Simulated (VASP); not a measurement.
# SnAu3 (P6_3/mmc) in VASP: single point with r2SCAN

Aim: the single point of SnAu3 with r2SCAN.

Program: VASP 6.6.1. These are calculated values, not measurements. Logs are shortened: lines on timing, memory, paths and dates and some standing lists are left out, and cuts for length are marked.

### 1 The cell of the first run

It takes space group P6_3/mmc (No. 194, hexagonal). Conventional cell: a = 5.668 Å, b = 5.668 Å, c = 5.811 Å, α = 90.00°, β = 90.00°, γ = 120.00°. Sn (site symmetry -6m2) has 12 Au at 2.83 to 3.34 Å within 3.7 Å. Within 3.7 Å of Au (site symmetry mm2) lie 8 Au at 2.83 to 3.33 Å and 4 Sn at 2.83 to 3.34 Å.

### 2 Single point, r2SCAN (20.21 Å³/atom)

Contents of POSCAR:

```
SnAu3
1.0
    5.6680345813      0.0000000000      0.0000000000
   -2.8340172907      4.9086619370      0.0000000000
    0.0000000000      0.0000000000      5.8110522672
Sn Au
2 6
Direct
    0.3333333333      0.6666666667      0.7500000000
    0.6666666667      0.3333333333      0.2500000000
    0.1664091220      0.3328182441      0.2500000000
    0.6671817559      0.8335908780      0.2500000000
    0.1664091220      0.8335908780      0.2500000000
    0.8335908780      0.6671817559      0.7500000000
    0.3328182441      0.1664091220      0.7500000000
    0.8335908780      0.1664091220      0.7500000000
```

Contents of INCAR.step1:

```
PREC = Accurate ; ENCUT = 550
ISMEAR = 0 ; SIGMA = 0.1
LREAL = False ; LASPH = True
NELM = 120 ; NBANDS = 57
GGA = PE ; ALGO = Normal
EDIFF = 1E-5 ; LWAVE = True
LCHARG = False ; GGA_COMPAT = False
```

Contents of INCAR.step2:

```
PREC = Accurate ; ENCUT = 550
EDIFF = 1E-6 ; ISMEAR = 0
SIGMA = 0.1 ; LREAL = False
LASPH = True ; NELM = 120
ALGO = Normal ; ISIF = 2
LWAVE = False ; LCHARG = False
METAGGA = R2SCAN ; LMIXTAU = True
NBANDS = 57 ; ISTART = 1
GGA_COMPAT = False
```

Contents of KPOINTS:

```
Automatic mesh
0
Gamma
  6 6 8
```

Potentials or basis: VASP PAW PBE potentials, release 64 (Sn_d, Au).

On the command line:

```bash
> cat potpaw_PBE.64/Sn_d/POTCAR potpaw_PBE.64/Au/POTCAR > POTCAR
> cp INCAR.step1 INCAR
> mpirun -np 1 vasp_std > vasp.out
> cp INCAR.step2 INCAR
> mpirun -np 1 vasp_std > vasp.out
```

OUTCAR:

```text
PREC = Accurate
   ENCUT = 550
   EDIFF = 1E-6
   ISMEAR = 0
   LREAL = False
   LASPH = True
   NELM = 120
   ISIF = 2
   METAGGA = R2SCAN
   ISTART = 1

 ion  position               nearest neighbor table
   1  0.333  0.667  0.750-   6 2.83   7 2.83   8 2.83   8 2.83   6 2.83   7 2.83   4 3.34   4 3.34
                             5 3.34   5 3.34   3 3.34   3 3.34
   2  0.667  0.333  0.250-   3 2.83   4 2.83   5 2.83   5 2.83   3 2.83   4 2.83   7 3.34   7 3.34
                             8 3.34   8 3.34   6 3.34   6 3.34
   3  0.166  0.333  0.250-   4 2.83   5 2.83   2 2.83   2 2.83   4 2.84   5 2.84   8 3.33   8 3.33
                             7 3.33   7 3.33   1 3.34   1 3.34
   4  0.667  0.834  0.250-   5 2.83   3 2.83   2 2.83   2 2.83   5 2.84   3 2.84   8 3.33   8 3.33
                             6 3.33   6 3.33   1 3.34   1 3.34
   5  0.166  0.834  0.250-   4 2.83   3 2.83   2 2.83   2 2.83   4 2.84   3 2.84   6 3.33   6 3.33
                             7 3.33   7 3.33   1 3.34   1 3.34
   6  0.834  0.667  0.750-   7 2.83   8 2.83   1 2.83   1 2.83   7 2.84   8 2.84   5 3.33   5 3.33
                             4 3.33   4 3.33   2 3.34   2 3.34
   7  0.333  0.166  0.750-   8 2.83   6 2.83   1 2.83   1 2.83   8 2.84   6 2.84   5 3.33   5 3.33
                             3 3.33   3 3.33   2 3.34   2 3.34
   8  0.834  0.166  0.750-   7 2.83   6 2.83   1 2.83   1 2.83   7 2.84   6 2.84   3 3.33   3 3.33
                             4 3.33   4 3.33   2 3.34   2 3.34

  LATTYP: Found a hexagonal cell.
 ALAT       =     5.6680345813
 C/A-ratio  =     1.0252323242

  Lattice vectors:

 A1 = (   5.6680345813,   0.0000000000,   0.0000000000)
 A2 = (  -2.8340172907,   4.9086619370,   0.0000000000)
 A3 = (   0.0000000000,   0.0000000000,   5.8110522672)

Analysis of symmetry for initial positions (statically):
=====================================================================
 Subroutine PRICEL returns:
 Original cell was already a primitive cell.

 Routine SETGRP: Setting up the symmetry group for a
 hexagonal supercell.

 Subroutine GETGRP returns: Found 24 space group operations
 (whereof 12 operations were pure point group operations)
 out of a pool of 24 trial point group operations.

The static configuration has the point symmetry D_3d.
 The point group associated with its full space group is D_6h.

Analysis of symmetry for dynamics (positions and initial velocities):
=====================================================================
 Subroutine PRICEL returns:
 Original cell was already a primitive cell.

 Routine SETGRP: Setting up the symmetry group for a
 hexagonal supercell.

 Subroutine GETGRP returns: Found 24 space group operations
 (whereof 12 operations were pure point group operations)
 out of a pool of 24 trial point group operations.

The dynamic configuration has the point symmetry D_3d.
 The point group associated with its full space group is D_6h.

 Subroutine INISYM returns: Found 24 space group operations
 (whereof 12 operations are pure point group operations),
 and found     1 'primitive' translations

----------------------------------------------------------------------------------------

                                     Primitive cell

  volume of cell :     161.6778

  direct lattice vectors                    reciprocal lattice vectors
     5.668034581  0.000000000  0.000000000     0.176427999  0.101860753  0.000000000
    -2.834017291  4.908661937  0.000000000     0.000000000  0.203721506  0.000000000
     0.000000000  0.000000000  5.811052267     0.000000000  0.000000000  0.172085873

  length of vectors
     5.668034581  5.668034581  5.811052267     0.203721506  0.203721506  0.172085873

  position of ions in fractional coordinates (direct lattice)
     0.333333333  0.666666667  0.750000000
     0.666666667  0.333333333  0.250000000
     0.166409122  0.332818244  0.250000000
     0.667181756  0.833590878  0.250000000
     0.166409122  0.833590878  0.250000000
     0.833590878  0.667181756  0.750000000
     0.332818244  0.166409122  0.750000000
     0.833590878  0.166409122  0.750000000

  ion indices of the primitive-cell ions
   primitive index   ion index
                 1           1
                 2           2
                 3           3
                 4           4
                 5           5
                 6           6
                 7           7
                 8           8

----------------------------------------------------------------------------------------

 KPOINTS: Automatic mesh

Automatic generation of k-mesh.
 Grid dimensions read from file:
 generate k-points for:    6    6    8

 Generating k-lattice:

  Cartesian coordinates                     Fractional coordinates (reciprocal lattice)
     0.029404667  0.016976792  0.000000000     0.166666667 -0.000000000  0.000000000
     0.000000000  0.033953584  0.000000000     0.000000000  0.166666667  0.000000000
     0.000000000  0.000000000  0.021510734     0.000000000  0.000000000  0.125000000

  Length of vectors
     0.033953584  0.033953584  0.021510734

  Shift w.r.t. Gamma in fractional coordinates (k-lattice)
     0.000000000  0.000000000  0.000000000

 Subroutine IBZKPT returns following result:
 ===========================================

 Found     35 irreducible k-points:

 Following reciprocal coordinates:
            Coordinates               Weight
  0.000000  0.000000  0.000000      1.000000
  0.166667  0.000000  0.000000      6.000000
  0.333333  0.000000  0.000000      6.000000
  0.500000  0.000000  0.000000      3.000000
  0.166667  0.166667  0.000000      6.000000
  0.333333  0.166667  0.000000     12.000000
[... 16 lines left out ...]
  0.166667  0.000000  0.375000     12.000000
  0.333333  0.000000  0.375000     12.000000
 [... further k-points ...]
   k-points           NKPTS =     35   k-points in BZ     NKDIM =     35   number of bands    NBANDS=     57
   number of dos      NEDOS =    301   number of ions     NIONS =      8
   total plane-waves  NPLWV = 110592
   dimension x,y,z NGX =    48 NGY =   48 NGZ =   48
   dimension x,y,z NGXF=    96 NGYF=   96 NGZF=   96
   ions per type =               2   6
   NGX,Y,Z   is equivalent  to a cutoff of  14.08, 14.08, 13.73 a.u.
   NGXF,Y,Z  is equivalent  to a cutoff of  28.16, 28.16, 27.46 a.u.
 SYSTEM =  unknown system
   PREC   = accura    normal or accurate (medium, high low for compatibility)
   ISTART =      1    job   : 0-new  1-cont  2-samecut
   ICHARG =      0    charge: 1-file 2-atom 10-const
   ISPIN  =      1    spin polarized calculation?
   LNONCOLLINEAR =      F non collinear calculations
   LSORBIT =      F    spin-orbit coupling
   LASPH  =      T    aspherical Exc in radial PAW
   ENCUT  =  550.0 eV  40.42 Ry    6.36 a.u.  10.84 10.84 11.11*2*pi/ulx,y,z
   NELM   =    120;   NELMIN=  2; NELMDL=  0     # of ELM steps
   EDIFF  = 0.1E-05   stopping-criterion for ELM
   LREAL  =      F    real-space projection
   EDIFFG = 0.1E-04   stopping-criterion for IOM
   NSW    =      0    number of steps for IOM
   IBRION =     -1    ionic relax: 0-MD 1-quasi-New 2-CG
   NFREE  =      0    steps in history (QN), initial steepest desc. (CG)
   ISIF   =      2    stress and relaxation
   ISYM   =      2    0-nonsym 1-usesym 2-fastsym
   POTIM  = 0.5000    time-step for ionic-motion
   TEBEG  =    0.0;   TEEND  =   0.0 temperature during run
   PSTRESS=    0.0 pullay stress
   NELECT =      94.0000    total number of electrons
   NUPDOWN=      -1.0000    fix difference up-down
   EMIN   =  10.00;   EMAX   =-10.00  energy-range for DOS
   EFERMI =   0.00;   METHOD = LEGACY
   ISMEAR =     0;   SIGMA  =   0.10  broadening in eV -4-tet -1-fermi 0-gaus
   EFERMI_NEDOS =   21; number of points for ismear=-14 and -15
   IALGO  =     38    algorithm
   IMIX   =      4    mixing-type and parameters
     AMIX     =   0.40;   BMIX     =  1.00
     AMIX_MAG =   1.60;   BMIX_MAG =  1.00
  volume/ion in A,a.u.               =      20.21       136.38
  Fermi-wavevector in a.u.,A,eV,Ry     =   1.366367  2.582059 25.401511  1.866958
  Thomas-Fermi vector in A             =   2.492514
   LORBIT       =      0    0 simple, 1 ext, 2 COOP (PROOUT), +10 PAW based schemes
   METAGGA = R2SCAN    functional components
   LHFCALC =     F    Hartree Fock is set to
   AEXX    =    0.0000 exact exchange contribution
   IVDW    =     0    specifies the selected vdW correction
   LEPSILON=     F    determine dielectric tensor
   LRPA    =     F    only Hartree local field effects (RPA)
 non-spin polarized calculation
 Gauss-broadening in eV      SIGMA  =   0.10
  energy-cutoff  :      550.00
  volume of cell :      161.68
 maximum number of plane-waves:      4776
 NGX is ok and might be reduce to    48
   NGX = 21   NGY = 21   NGZ = 23

 number of electron      93.9999999 magnetization

 Free energy of the ion-electron system (eV)
  ---------------------------------------------------
  ext. energy  EPLUGINS =         0.00000000
  ---------------------------------------------------
  free energy    TOTEN  =      -352.97857335 eV

  energy without entropy =     -352.96076702  energy(sigma->0) =     -352.96967019

 E-fermi :   8.5388     XC(G=0): -12.5601

 val. band max:        8.5357761876   @ k =   0.3333   0.1667   0.0000
 cond. band min:       8.5820257105   @ k =   0.1667   0.1667   0.3750
 fundamental gap:      0.0462495229
 Fermi energy:         8.5387522919

 k-point     1 :       0.0000    0.0000    0.0000
  band No.  band energies     occupation
      1     -14.1327      2.00000
      2     -14.1261      2.00000
      3     -14.0615      2.00000
      4     -14.0615      2.00000
      5     -14.0492      2.00000
      6     -14.0492      2.00000
[... 49 lines left out ...]
     56      12.6797      0.00000
     57      13.6446      0.00000

 k-point     2 :       0.1667    0.0000    0.0000
  band No.  band energies     occupation
      1     -14.1305      2.00000
      2     -14.1246      2.00000
      3     -14.0616      2.00000
      4     -14.0605      2.00000
      5     -14.0494      2.00000
      6     -14.0488      2.00000
[... 1314 lines left out ...]
      1     -14.1244      2.00000
      2     -14.1229      2.00000
      3     -14.0581      2.00000
      4     -14.0561      2.00000
      5     -14.0531      2.00000
      6     -14.0529      2.00000
[... 49 lines left out ...]
     56      14.5561      0.00000
     57      15.5878      0.00000

 [... further k-points ...]

------------------------ aborting loop because EDIFF is reached ----------------------------------------

  FORCE on cell =-STRESS in cart. coord.  units (eV):
  Direction    XX          YY          ZZ          XY          YZ          ZX
  --------------------------------------------------------------------------------------
  -------------------------------------------------------------------------------------
  Total       -1.2239119     -1.2239119     -1.3495473      0.0000000     -0.0000000      0.0000000
  in kB      -12.1285906    -12.1285906    -13.3735989      0.0000000     -0.0000000      0.0000000
  external PRESSURE =     -12.5435934 kB  Pullay stress =       0.0000000 kB

 VOLUME and BASIS-vectors are now :
 -----------------------------------------------------------------------------
  energy-cutoff  :      550.00
  volume of cell :      161.68
      direct lattice vectors                 reciprocal lattice vectors
     5.668034581  0.000000000  0.000000000     0.176427999  0.101860753  0.000000000
    -2.834017291  4.908661937  0.000000000     0.000000000  0.203721506  0.000000000
     0.000000000  0.000000000  5.811052267     0.000000000  0.000000000  0.172085873

 POSITION                                       TOTAL-FORCE (eV/Angst)
 -----------------------------------------------------------------------------------
     -0.00000      3.27244      4.35829        -0.000000      0.000000      0.000000
      2.83402      1.63622      1.45276        -0.000000     -0.000000      0.000000
     -0.00000      1.63369      1.45276        -0.000000      0.001895      0.000000
      1.41920      4.09182      1.45276        -0.001641     -0.000948     -0.000000
     -1.41920      4.09182      1.45276         0.001641     -0.000948      0.000000
      2.83402      3.27497      4.35829         0.000000     -0.001895     -0.000000
      1.41482      0.81685      4.35829         0.001641      0.000948      0.000000
      4.25322      0.81685      4.35829        -0.001641      0.000948     -0.000000
 -----------------------------------------------------------------------------------
    total drift:                                0.000000     -0.000000      0.000000

  FREE ENERGIE OF THE ION-ELECTRON SYSTEM (eV)
  ---------------------------------------------------
  free  energy   TOTEN  =      -352.9785733512 eV

  energy  without entropy=     -352.9607670230  energy(sigma->0) =     -352.96967019
```

Run time: 15 min. Hardware: 1 thread of AMD EPYC 9R45 (Zen 5), shared host; peak memory 0.5 GiB.

What came out:

* Free energy: -352.9786 eV
* Pressure: -1.3 GPa
* Band gap on the k mesh: zero (bands 47 and 48 overlap by 2.95 eV)

Stress tensor (GPa, compression positive):
```
-1.21  0.00  0.00
 0.00 -1.21  0.00
 0.00  0.00 -1.34
```

Caveat: the PAW data sets were made with another functional, which shifts forces and pressure a little; spin-orbit coupling is left out, which moves the levels of the heavy elements.

The gap in the log of VASP goes by the Fermi energy; the results here count the filled bands.